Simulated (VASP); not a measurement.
# Lanthanum: energy above the fitted minimum against volume, fitted and tested on a withheld row

System: Lanthanum, 4 La in the cell, space group P6_3/mmc. From the study “Lanthanum with r2SCAN: from relaxation to properties”.

Method: Birch-Murnaghan fit, r2SCAN; plane waves and PAW (VASP 6.6.1). Spin-orbit coupling is left out, and with elements this heavy it would split and shift bands near the Fermi level. The k-sampling is coarse for a metal, so the Fermi level, pressures and the shape of the cell carry errors. All values are for a static lattice at zero temperature.

Results; the value marked ? is withheld:

| volume (Å³/atom) | energy above the fitted minimum (eV/atom) |
| --- | --- |
| 34.846 | 0.01188 |
| 35.587 | 0.00529 |
| 36.329 | 0.00141 |
| 37.07 | -0.00002 |
| 37.812 | ? |
| 38.553 | 0.00400 |
| 39.294 | 0.00900 |

Fit the rows given and predict the energy above the fitted minimum at volume = 37.812 Å³/atom.

**Law.** Energy against volume follows the Birch–Murnaghan form, which is a polynomial in the Eulerian strain: third order, a cubic in t = (V/37.07)^(−2/3) − 1. In symbols, E = c0 + c1 t + c2 t² + c3 t³, with energy above the fitted minimum in eV/atom.

**Fit.** Least squares on 6 rows gives c0 = 5.1850e-6, c1 = 0.0153188, c2 = 6.47642 and c3 = -3.36356.

| volume (Å³/atom) | t | computed | fit | computed − fit |
| --- | --- | --- | --- | --- |
| 34.846 | 0.042109 | 0.01188 | 0.011883 | -0.000003 |
| 35.587 | 0.027592 | 0.00529 | 0.005288 | 0.000002 |
| 36.329 | 0.013552 | 0.00141 | 0.001394 | 0.000016 |
| 37.07 | 0 | -0.00002 | 0.000005 | -0.000025 |
| 38.553 | -0.025812 | 0.00400 | 0.003982 | 0.000018 |
| 39.294 | -0.038098 | 0.00900 | 0.009008 | -0.000008 |

The slope vanishes at t = -0.001182, so the minimum lies at V = 37.07 × (1 + t)^(−3/2) = 37.14 Å³/atom. There B = V d²E/dV² = (4/9)(1 + t)² (d²E/dt²) / V = 24.8 GPa.

**Prediction.** At volume = 37.812 Å³/atom, t = -0.013125, so the law predicts 0.000927 eV/atom. The computed value is 0.00094 eV/atom, 0.000013 above the prediction. The row lies between fitted rows, so this is an interpolation. The miss is about equal to the rms residual of the fit, 0.000015.

Wall times in the study that this comes from, which may hold more runs than are used here (VASP, r2SCAN, La, 4 atoms, cutoff 400 eV), all on 4 MPI ranks of Intel Xeon Platinum 8488C (Sapphire Rapids), shared host:

| run | k-mesh | runs | wall time |
| --- | --- | --- | --- |
| cell relaxation | 7×7×2 | 1 | 1.8 min |
| SCF | 7×7×2 | 8 | 35 to 66 s each |
| SCF and bands | 7×7×2 | 1 | 7.4 min |
| SCF and DOS | 10×10×3 | 1 | 1.7 min |

[Hosts, paths, dates, database ids (printed as entryN), source tags and the programs' standing remarks are cut or masked in the printed files.]

[A measured line is paired with the nearest computed mode of its activity, which favours agreement.]

[In band tables of VASP the shares of atoms and orbitals are scaled to a sum of 1 inside the atoms' spheres.]
